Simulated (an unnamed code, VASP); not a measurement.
**Al2O3 (liquid Al2O3 at 3000 K) in two plane-wave programs**

Aim: how closely do two programs agree when they are given the same cell, functional and k mesh? Of the first pair: The structure shown is the start of the unnamed-code relaxation below; VASP solves that cell, so the two are compared at the walk's first step.

Program: the unnamed code. Level of theory: plane waves, with VASP 6.6.1 beside it; revPBE. Results are calculated unless marked as measured.

**1. Starting point**

The cell holds 175 atoms: 70 Al and 105 O. Cell: a = 12.870 Å, b = 12.870 Å, c = 12.870 Å, α = 90.0°, β = 90.0°, γ = 90.0°. As first built, before any earlier steps moved the atoms or strained the cell (in the runner's words): 175 atoms (70 Al, 105 O) placed at random at 2.78 g/cm^3, melted at 4500 K for 20 ps at fixed volume with the Morse and Coulomb pair potential with partial charges (Pedone, Malavasi, Menziani, Cormack and Segre, J. Phys. Chem. B 110, 11780 (2006)). Snapshot at the end of a hold of 20 ps at 3000 K and fixed volume. The density is a measured one.

**2. The unnamed code: relaxation, revPBE**

The unnamed code runs on its default PAW (the set named soft_2) files.

The two programs are compared at the cell with which this relaxation starts, whose forces are those of its first step.

The input, input.yaml:

```yaml
crystal:
  lattice:
    - [12.8697, 0.0, 0.0]
    - [0.0, 12.8697, 0.0]
    - [0.0, 0.0, 12.8697]
  atoms:
    - { symbol: Al, position: [0.89715, 0.00659, 0.15402] }
    - { symbol: Al, position: [0.05226, 0.05136, 0.93965] }
    - { symbol: Al, position: [0.81807, 0.94595, 0.97491] }
    - { symbol: Al, position: [0.68714, 0.13259, 0.1316] }
    - { symbol: Al, position: [0.57735, 0.60449, 0.13052] }
    - { symbol: Al, position: [0.14237, 0.64315, 0.46493] }
    - { symbol: Al, position: [0.8348, 0.96097, 0.41284] }
    - { symbol: Al, position: [0.73962, 0.33526, 0.30479] }
    - { symbol: Al, position: [0.44132, 0.55706, 0.65066] }
    - { symbol: Al, position: [0.71729, 0.48053, 0.94408] }
    - { symbol: Al, position: [0.34481, 0.37449, 0.04256] }
    - { symbol: Al, position: [0.02786, 0.80972, 0.03624] }
    - { symbol: Al, position: [0.07902, 0.91236, 0.72649] }
    - { symbol: Al, position: [0.96685, 0.51944, 0.55704] }
    - { symbol: Al, position: [0.98527, 0.7692, 0.51484] }
    - { symbol: Al, position: [0.3845, 0.59017, 0.42891] }
    - { symbol: Al, position: [0.74286, 0.59006, 0.33082] }
    - { symbol: Al, position: [0.07105, 0.91604, 0.37761] }
    - { symbol: Al, position: [0.56442, 0.3882, 0.48849] }
    - { symbol: Al, position: [0.7838, 0.81871, 0.72799] }
    - { symbol: Al, position: [0.81662, 0.25185, 0.58837] }
    - { symbol: Al, position: [0.03683, 0.10274, 0.53918] }
    - { symbol: Al, position: [0.58079, 0.73234, 0.73055] }
    - { symbol: Al, position: [0.26448, 0.27779, 0.83121] }
    - { symbol: Al, position: [0.43036, 0.14822, 0.46804] }
    - { symbol: Al, position: [0.30603, 0.90185, 0.29935] }
    - { symbol: Al, position: [0.53348, 0.99847, 0.7251] }
    - { symbol: Al, position: [0.71299, 0.6518, 0.83035] }
    - { symbol: Al, position: [0.20885, 0.72266, 0.59322] }
    - { symbol: Al, position: [0.84446, 0.24651, 0.78459] }
[... 139 atom lines left out ...]
    - { symbol: O, position: [0.97424, 0.92975, 0.96107] }
    - { symbol: O, position: [0.20327, 0.9589, 0.68538] }
    - { symbol: O, position: [0.63362, 0.05577, 0.64096] }
    - { symbol: O, position: [0.83477, 0.49418, 0.60839] }
    - { symbol: O, position: [0.5486, 0.35247, 0.79793] }
    - { symbol: O, position: [0.51033, 0.05331, 0.41766] }
kpoints:
  mp_grid: { grid: [1, 1, 1] }
hamiltonian:
  xc: revpbe
scf:
  occupations: { method: gaussian, width: 0.025 }
output:
  forces: true
relax:
  f_tol: 0.05
  max_steps: 200
```

Launch:

```
$ dft run input.yaml --threads 4 --pin off --max-ram 8192MiB --backend cpu --events-out ev --progress --plain --runs-dir out
```

Numbers of over 12 decimals in the logs are rounded to 6 here.

What it wrote:

```text
Engine: dft, x86_64-unknown-linux-gnu
Pseudopotentials: kind: paw
Pseudopotential: Al, paw, valence charge 3, recommended cutoff 420 eV (normal), Al.paw
Pseudopotential: O, paw, valence charge 6, recommended cutoff 420 eV (normal), O.paw
Functional definition: revPBE
  parameter kappa = 1.245
  parameter beta = 0.066725
  exchange = pbe_x(kappa = kappa, mu = beta*pi^2/3)
  correlation = pbe_c(beta = beta)
Crystal: 175 atoms, lattice volume = 2131.598 Å³
Basis set: ecut = 420 eV, 41851 PW (Γ), exchange–correlation on 180×180×180 points (8 copies of the dense FFT grid, shifted against one another)
Bands: 595, of which v1, the nominal top of the filled ones, is band 420 counted from 1 (419 counted from 0)
Symmetry: 1 space group operations
Space group: P1 (ITA 1), of the structure as read, at distance tolerance 1.3e-4 Å
k-points: 1
Non-local potential: Al, projectors of the file, l = 0: 2, l = 1: 2, l = 2: 1
Non-local potential: O, projectors of the file, l = 0: 2, l = 1: 2, l = 2: 1
PAW form: soft (Blöchl's): semilocal exchange-correlation on the pseudo side does not see the compensation charge
PAW frozen core: Al, regenerated for the run's functional, and the local potential with it (the file was generated under x = pbe(κ = 0.804, μ = 0.219515), c = pbe(β = 0.066725))
PAW frozen core: O, regenerated for the run's functional, and the local potential with it (the file was generated under x = pbe(κ = 0.804, μ = 0.219515), c = pbe(β = 0.066725))
PAW one-centre angular grid: Al, 110 points (default); XC on 64 Gauss nodes
PAW one-centre angular grid: O, 110 points (default); XC on 64 Gauss nodes
Initial density: superposition of atomic densities (neutral atoms: chi_scale 0, normalization atom), corrected by the library's trained network
Initial wavefunctions: pseudopotential atomic-orbital guess
Functional: x = revpbe(κ = 1.245, μ = 0.219515), c = pbe(β = 0.066725)
SCF iter   1: F=—  HF=-97606.142808 eV  |F-HF|=—  |Δ(HF+E_count)|=         —  Δρ=5.60e-3  dr2=1.12e0  ethr=1.77e-3  ⟨swp⟩=6.0  Hψ=2671  notcnv=0  defer=67
preconditioner: auto → Resta (q_TF=auto, 2.336 Å⁻¹)  ε∞=3.6  [insulator: Δε(μ)=1.251 eV  Ē_g=14.410 eV  σ=0.025 eV  W_gap=1.00  n_scr=460 (ndim 8)  ℏωp=23.3 eV  f_vac=0.065  D(μ)=0.00/eV (n_scr^D=0)  ε∞_Penn≈3.6]
SCF iter   2: F=—  HF=-97605.961349 eV  |F-HF|=—  |Δ(HF+E_count)|=   1.81e-1  Δρ=3.13e-3  dr2=2.52e-1  ethr=1.33e-4  ⟨swp⟩=3.0  Hψ=1078  notcnv=0  defer=170
SCF iter   3: F=—  HF=-97605.943649 eV  |F-HF|=—  |Δ(HF+E_count)|=   1.77e-2  Δρ=1.45e-3  dr2=9.33e-2  ethr=3.01e-5  ⟨swp⟩=2.0  Hψ=751  notcnv=0  defer=170
SCF iter   4: F=—  HF=-97605.944098 eV  |F-HF|=—  |Δ(HF+E_count)|=   4.49e-4  Δρ=1.10e-3  dr2=2.77e-2  ethr=1.11e-5  ⟨swp⟩=3.0  Hψ=765  notcnv=0  defer=170
SCF iter   5: F=—  HF=-97605.942218 eV  |F-HF|=—  |Δ(HF+E_count)|=   1.88e-3  Δρ=3.96e-4  dr2=3.86e-3  ethr=3.30e-6  ⟨swp⟩=2.0  Hψ=915  notcnv=0  defer=170
SCF iter   6: F=—  HF=-97605.944798 eV  |F-HF|=—  |Δ(HF+E_count)|=   2.58e-3  Δρ=2.68e-4  dr2=1.51e-3  ethr=4.59e-7  ⟨swp⟩=2.0  Hψ=1007  notcnv=0  defer=170
SCF iter   7: F=—  HF=-97605.945131 eV  |F-HF|=—  |Δ(HF+E_count)|=   3.33e-4  Δρ=6.43e-5  dr2=1.30e-4  ethr=1.80e-7  ⟨swp⟩=2.0  Hψ=761  notcnv=0  defer=170
SCF iter   8: F=—  HF=-97605.945396 eV  |F-HF|=—  |Δ(HF+E_count)|=   2.65e-4  Δρ=6.49e-5  dr2=8.58e-5  ethr=1.55e-8  ⟨swp⟩=2.0  Hψ=844  notcnv=0  defer=170
SCF iter   9: F=-97605.945429 eV  HF=-97605.945422 eV  |F-HF|=7.15e-6  |Δ(HF+E_count)|=   2.53e-5  Δρ=1.66e-5  dr2=6.90e-6  ethr=7.44e-9  ⟨swp⟩=4.0  Hψ=1751  notcnv=0
SCF 1 converged in 9 iterations: F = -97605.945429 eV  dr2 = 6.90e-6
  greatest PAW one-centre occupation: 0.886 electrons in one spin orbital (limit 2), on the O atom at site 146 (counted from 0), in its partial waves of l = 0
relax step   1: F+E_penalty+E_count = -97605.94542881 eV  Δ(F+E_penalty+E_count) = +0.000e0 eV  max|allowed force component| = 1.483e1 eV/Å  Δτ_max = 0.0000 Å  (9 SCF iters, dr2 threshold 6.25e-5 eV, accepted)
Initial density: handed on by an earlier stage of this run
Initial wavefunctions: those handed on with the density
iter 1 solved again at ethr=7.86e-4 eV; its pass at ethr=3.10e-3 eV (dr2=6.60e0 eV) is discarded
SCF iter   1: F=—  HF=-97649.021548 eV  |F-HF|=—  |Δ(HF+E_count)|=         —  Δρ=1.84e-2  dr2=6.64e0  ethr=7.86e-4  ⟨swp⟩=1.0  Hψ=2074  notcnv=0  defer=165
preconditioner: auto → Resta (q_TF=auto, 2.336 Å⁻¹)  ε∞=3.6  [insulator: Δε(μ)=1.568 eV  Ē_g=14.548 eV  σ=0.025 eV  W_gap=1.00  n_scr=460 (ndim 8)  ℏωp=23.3 eV  f_vac=0.072  D(μ)=0.00/eV (n_scr^D=0)  ε∞_Penn≈3.6]
SCF iter   2: F=—  HF=-97647.591057 eV  |F-HF|=—  |Δ(HF+E_count)|=    1.43e0  Δρ=8.69e-3  dr2=1.56e0  ethr=7.86e-4  ⟨swp⟩=2.0  Hψ=856  notcnv=0  defer=165
[...]
- { symbol: Al, position: [0.135284, 0.023246, 0.207065] }
    - { symbol: Al, position: [0.032142, 0.312888, 0.458194] }
    - { symbol: O, position: [0.652781, 0.651117, 0.634513] }
    - { symbol: O, position: [0.161674, -0.029318, 0.079401] }
    - { symbol: O, position: [0.348771, 0.692266, 0.862180] }
    - { symbol: O, position: [0.876817, 0.715762, 0.617686] }
    - { symbol: O, position: [0.558764, 0.566919, 0.209536] }
    - { symbol: O, position: [0.612672, 0.188742, 0.033530] }
    - { symbol: O, position: [0.052056, 0.459611, 0.771815] }
    - { symbol: O, position: [0.780942, 0.506365, 0.298668] }
    - { symbol: O, position: [0.287770, 0.150359, 0.848819] }
    - { symbol: O, position: [0.891339, 0.898562, 0.515137] }
    - { symbol: O, position: [0.684771, 0.590121, 0.00448194] }
    - { symbol: O, position: [0.680398, 0.289908, 0.430411] }
    - { symbol: O, position: [0.229643, 0.378600, 0.906833] }
    - { symbol: O, position: [0.432334, 0.393676, 0.133755] }
    - { symbol: O, position: [0.218441, 0.598543, 0.635227] }
    - { symbol: O, position: [0.105587, 0.160803, 1.001281] }
    - { symbol: O, position: [0.358451, 0.310763, 0.724814] }
    - { symbol: O, position: [0.493612, 0.408251, 0.375361] }
    - { symbol: O, position: [0.200777, 0.939001, 0.301628] }
    - { symbol: O, position: [0.417577, 0.00805653, 0.282007] }
    - { symbol: O, position: [0.425583, 0.277710, -0.021090] }
    - { symbol: O, position: [0.751245, 0.712076, 0.809226] }
    - { symbol: O, position: [0.964812, 0.428942, 0.387195] }
    - { symbol: O, position: [0.492686, 0.736932, 0.665491] }
[...]
- { symbol: O, position: [0.163079, 0.788090, 0.772551] }
    - { symbol: O, position: [0.100059, -0.00739872, 0.872622] }
    - { symbol: O, position: [0.930141, 0.946580, 0.991377] }
    - { symbol: O, position: [0.216269, 0.986929, 0.701522] }
    - { symbol: O, position: [0.623842, 0.050303, 0.678993] }
    - { symbol: O, position: [0.824817, 0.518417, 0.561816] }
    - { symbol: O, position: [0.568928, 0.355856, 0.811992] }
    - { symbol: O, position: [0.544289, 0.086936, 0.469335] }
```

Elapsed: 19 min, on 4 threads of AMD EPYC 7R43 (Zen 3), shared host; peak memory 3.2 GiB.

The column dr2 measures how far the density is from self-consistency, as an energy; F and HF (Harris–Foulkes) agree once it is small.

**3. VASP: single point, revPBE, start cell, pair 1**

The same cell, functional, mesh and smearing now go to VASP, with its own data sets.

Lines of VASP's logs that name or quote its potential files are left out.

The input, INCAR:

```
SYSTEM = Al2O3
PREC = Accurate
ENCUT = 520
EDIFF = 1E-06
NELM = 120
ISMEAR = 0
SIGMA = 0.025
LREAL = Auto
ALGO = Normal
GGA = RE
NBANDS = 542
LORBIT = 11
LWAVE = .FALSE.
LCHARG = .FALSE.
ISIF = 2
LASPH = .TRUE.
GGA_COMPAT = .FALSE.
EFERMI = MIDGAP
```

The input, POSCAR:

```
Al2O3
1.0
   12.8697000000      0.0000000000      0.0000000000
    0.0000000000     12.8697000000      0.0000000000
    0.0000000000      0.0000000000     12.8697000000
Al O
70 105
Direct
    0.8971537798      0.0065891202      0.1540206842
    0.0522622905      0.0513609486      0.9396489429
    0.8180687973      0.9459505661      0.9749100601
    0.6871411144      0.1325905033      0.1316036893
    0.5773483453      0.6044896151      0.1305236330
    0.1423731711      0.6431463049      0.4649292524
    0.8347980139      0.9609703412      0.4128379061
    0.7396209702      0.3352603402      0.3047934295
    0.4413234186      0.5570603821      0.6506600775
    0.7172894473      0.4805317917      0.9440779505
    0.3448099023      0.3744920239      0.0425573246
    0.0278638974      0.8097236144      0.0362401610
    0.0790228210      0.9123600395      0.7264893510
    0.9668523742      0.5194371275      0.5570370716
    0.9852677219      0.7692020793      0.5148371757
    0.3845000272      0.5901691570      0.4289066567
    0.7428611390      0.5900603744      0.3308235623
    0.0710506072      0.9160431090      0.3776078696
    0.5644187510      0.3881986371      0.4884884652
    0.7838022642      0.8187137229      0.7279889974
    0.8166235421      0.2518473624      0.5883664732
    0.0368306954      0.1027374375      0.5391811775
    0.5807905390      0.7323403032      0.7305531597
    0.2644816895      0.2777920231      0.8312081867
    0.4303596820      0.1482163531      0.4680373280
    0.3060288896      0.9018469739      0.2993465271
    0.5334778588      0.9984692728      0.7250984871
    0.7129925328      0.6518022953      0.8303534659
    0.2088471371      0.7226586478      0.5932228412
    0.8444563587      0.2465092426      0.7845870533
[... 139 atom lines left out ...]
    0.9742418238      0.9297497222      0.9610713536
    0.2032681414      0.9589034709      0.6853772815
    0.6336200533      0.0557666457      0.6409628818
    0.8347669332      0.4941762434      0.6083902500
    0.5485986464      0.3524713086      0.7979284676
    0.5103304661      0.0533112660      0.4176631934
```

The input, KPOINTS:

```
Automatic mesh
0
Gamma
1 1 1
0 0 0
```

PAW data sets: Al and O (PBE family, release 64).

Launch:

```
$ export OMP_NUM_THREADS=3
$ mpirun -np 1 vasp_gam
```

What it wrote:

```text
[banner, memory and clock lines left out]
running    1 mpi-ranks, on    1 nodes
[...]
Offloading initialized ...    1 GPUs detected
[...]
|                                                                             |
|               ----> ADVICE to this user running VASP <----                  |
|                                                                             |
|     You enforced a specific xc type in the INCAR file but a different       |
|     [... a line on the potential file left out ...]
|     I HOPE YOU KNOW WHAT YOU ARE DOING!                                     |
|                                                                             |

 LDA part: xc-table for (Slater+PW92), standard interpolation
 POSCAR, INCAR and KPOINTS ok, starting setup
[...]
entering main loop
       N       E                     dE             d eps       ncg     rms          rms(c)
DAV:   1     0.727694223239E+04    0.72769E+04   -0.48465E+05  1100   0.151E+03
DAV:   2    -0.630695648076E+03   -0.79076E+04   -0.75796E+04  1330   0.358E+02
DAV:   3    -0.132519307974E+04   -0.69450E+03   -0.68758E+03  1264   0.112E+02
DAV:   4    -0.133953087551E+04   -0.14338E+02   -0.14257E+02  1256   0.174E+01
[...]
DAV:  19    -0.111697265455E+04   -0.64151E-05   -0.17409E-05  1256   0.876E-03    0.709E-03
DAV:  20    -0.111697265681E+04   -0.22662E-05   -0.53217E-06  1112   0.474E-03    0.365E-03
DAV:  21    -0.111697265730E+04   -0.48864E-06   -0.13597E-06   832   0.218E-03
   1 F= -.11169727E+04 E0= -.11169727E+04  d E =-.151502-136
```

From OUTCAR (step 3):

```text
  FREE ENERGIE OF THE ION-ELECTRON SYSTEM (eV)
  ---------------------------------------------------
  free  energy   TOTEN  =     -1116.9726573028 eV

  energy  without entropy=    -1116.9726573028  energy(sigma->0) =    -1116.97265730

[... 2 further parts left out ...]
[key lines of the parts left out:]
E-fermi :   4.4746
```

The run ends at a pressure of 10.63 GPa, with forces up to 16 eV/Å.

**4. Differences**

Known differences besides the potentials themselves: the cutoff is 420 eV in the unnamed code and 520 eV in VASP (PREC = Accurate, projectors in real space); the unnamed code makes its cores anew for this functional, VASP keeps those of its PBE data sets. Total energies have different zeros and are not compared.

Forces on 10 of the 175 atoms, those with the largest forces and the largest differences (eV/Å; atoms numbered as in POSCAR):

```tsv
atom	unnamed code x, y, z	VASP x, y, z
Al18	5.113, 14.825, -1.814	5.124, 14.852, -1.812
Al31	9.075, -6.928, 5.922	9.123, -6.976, 5.956
Al35	9.306, -9.613, -3.431	9.360, -9.661, -3.451
Al36	0.633, -11.828, -2.215	0.631, -11.890, -2.217
Al44	-1.309, -4.457, 3.335	-1.258, -4.563, 3.358
Al65	-8.777, -0.778, -7.341	-8.809, -0.792, -7.355
O82	9.076, -0.407, -6.909	9.148, -0.417, -6.979
O119	-3.942, 0.601, 4.552	-4.057, 0.628, 4.633
O134	-5.381, -12.921, -1.097	-5.416, -12.974, -1.108
O168	5.152, 4.910, -5.422	5.232, 4.999, -5.506
```

The forces differ by 30 meV/Å r.m.s., which is 1.0 % of the r.m.s. force of 3.189 eV/Å (both taken over all components).

**5. The unnamed code: relaxation, revPBE**

This run makes the geometry at which the two programs are then compared.

The structure compared here is the end of the unnamed-code relaxation.

This is the run of step 2 again, met here at its other cell.

**6. VASP: single point, revPBE, relaxed atoms in a fixed cell, pair 2**

The same cell, functional, mesh and smearing now go to VASP, with its own data sets.

INCAR is that of step 3.

The input, POSCAR:

```
Al2O3
1.0
   12.8697000000      0.0000000000      0.0000000000
    0.0000000000     12.8697000000      0.0000000000
    0.0000000000      0.0000000000     12.8697000000
Al O
70 105
Direct
    0.8761600000      0.0314500000      0.2044400000
    0.0556100000      0.0342700000      0.9987900000
    0.7923100000      0.9708700000      0.0114500000
    0.6385700000      0.1009900000      0.1424300000
    0.6273100000      0.6387100000      0.1172900000
    0.1240300000      0.6690800000      0.4065100000
    0.8777700000      0.9907600000      0.4089700000
    0.6925400000      0.2731800000      0.2897000000
    0.5120700000      0.6035300000      0.6071700000
    0.6987500000      0.3637400000      0.8567100000
    0.3361700000      0.3854900000      0.0213300000
    0.9866300000      0.8156400000      0.9979600000
    0.0925900000      0.9098400000      0.7030100000
    0.9564700000      0.5042000000      0.5051300000
    0.9739700000      0.7741500000      0.5236800000
    0.3714200000      0.6754200000      0.3987200000
    0.7675800000      0.6372200000      0.3133800000
    0.1172300000      0.9199700000      0.4141800000
    0.5792100000      0.3702500000      0.4837400000
    0.8641100000      0.7745300000      0.7508200000
    0.7794200000      0.2187000000      0.5075500000
    0.0823000000      0.0866000000      0.5248900000
    0.6139400000      0.7464300000      0.7446400000
    0.2559100000      0.2853000000      0.8092100000
    0.4545200000      0.1726500000      0.5288800000
    0.3394400000      0.9112000000      0.3431100000
    0.5191700000      0.9924500000      0.7533100000
    0.6962200000      0.5991100000      0.8700500000
    0.2115900000      0.7298200000      0.6008600000
    0.8241200000      0.2068600000      0.7358100000
[... 139 atom lines left out ...]
    0.9301400000      0.9465800000      0.9913800000
    0.2162700000      0.9869300000      0.7015200000
    0.6238400000      0.0503000000      0.6789900000
    0.8248200000      0.5184200000      0.5618200000
    0.5689300000      0.3558600000      0.8119900000
    0.5442900000      0.0869400000      0.4693400000
```

KPOINTS is that of step 3.

What it wrote:

```text
[banner, memory and clock lines left out]
running    1 mpi-ranks, on    1 nodes
[...]
Offloading initialized ...    1 GPUs detected
[...]
[... a notice as in an earlier step ...]

 LDA part: xc-table for (Slater+PW92), standard interpolation
 POSCAR, INCAR and KPOINTS ok, starting setup
[...]
entering main loop
       N       E                     dE             d eps       ncg     rms          rms(c)
DAV:   1     0.723463750509E+04    0.72346E+04   -0.48342E+05  1100   0.151E+03
DAV:   2    -0.724190595878E+03   -0.79588E+04   -0.76668E+04  1346   0.357E+02
DAV:   3    -0.139621144152E+04   -0.67202E+03   -0.66675E+03  1256   0.109E+02
DAV:   4    -0.140964727275E+04   -0.13436E+02   -0.13370E+02  1264   0.169E+01
[...]
DAV:  17    -0.122261888687E+04    0.15097E-05   -0.11603E-04  1288   0.209E-02    0.115E-02
DAV:  18    -0.122261888762E+04   -0.74615E-06   -0.15046E-05  1240   0.647E-03    0.856E-03
DAV:  19    -0.122261888742E+04    0.20010E-06   -0.67948E-06  1104   0.629E-03
   1 F= -.12226189E+04 E0= -.12226189E+04  d E =0.000000E+00
```

OUTCAR, selected parts (step 6):

```text
  FREE ENERGIE OF THE ION-ELECTRON SYSTEM (eV)
  ---------------------------------------------------
  free  energy   TOTEN  =     -1222.6188874179 eV

  energy  without entropy=    -1222.6188874179  energy(sigma->0) =    -1222.61888742

[... 1 part as in an earlier step ...]

[... 1 further part left out ...]
[key lines of the parts left out:]
E-fermi :   4.8881
```

The run ends at a pressure of -1.79 GPa, with forces up to 0.047 eV/Å.

**7. Differences**

The two programs side by side:

```tsv
quantity	unnamed code	VASP	difference
gap on the k mesh (eV)	2.864	2.847	+0.018
```

The largest component of a force difference here is 34 meV/Å. A gap on the mesh is an upper bound, since the band edges may lie between its points.

**8. Summary of results**

```json
{
 "r.m.s. force difference (single point, revPBE, start cell, pair 1)": "0.95 % of the r.m.s. force",
 "difference in gap on the k mesh (single point, revPBE, relaxed atoms in a fixed cell, pair 2)": "0.018 eV",
 "r.m.s. force difference (single point, revPBE, relaxed atoms in a fixed cell, pair 2)": "9.5 meV/Å"
}
```

What this shows: The r.m.s. force difference is 9.5 meV/Å (single point, revPBE, relaxed atoms in a fixed cell, pair 2), within the 12 meV/Å picked in this series as the mark of a large difference. Such differences can come from data sets, numerical settings and the points named under the comparisons, not from the functional's error against experiment.

[Lines on the potential files, build, host, timing and source positions are cut from VASP's logs without a mark.]

[Logs are printed without paths, hosts, clocks, repeated set-up lines and the standing remarks that a program may print on its own settings, such as how far it seeks lower states.]

[Hosts, paths, dates, database ids (printed as entryN), source tags and the programs' standing remarks are cut or masked in the printed files.]

[VASP runs that did not converge can be left out without a line of their own.]
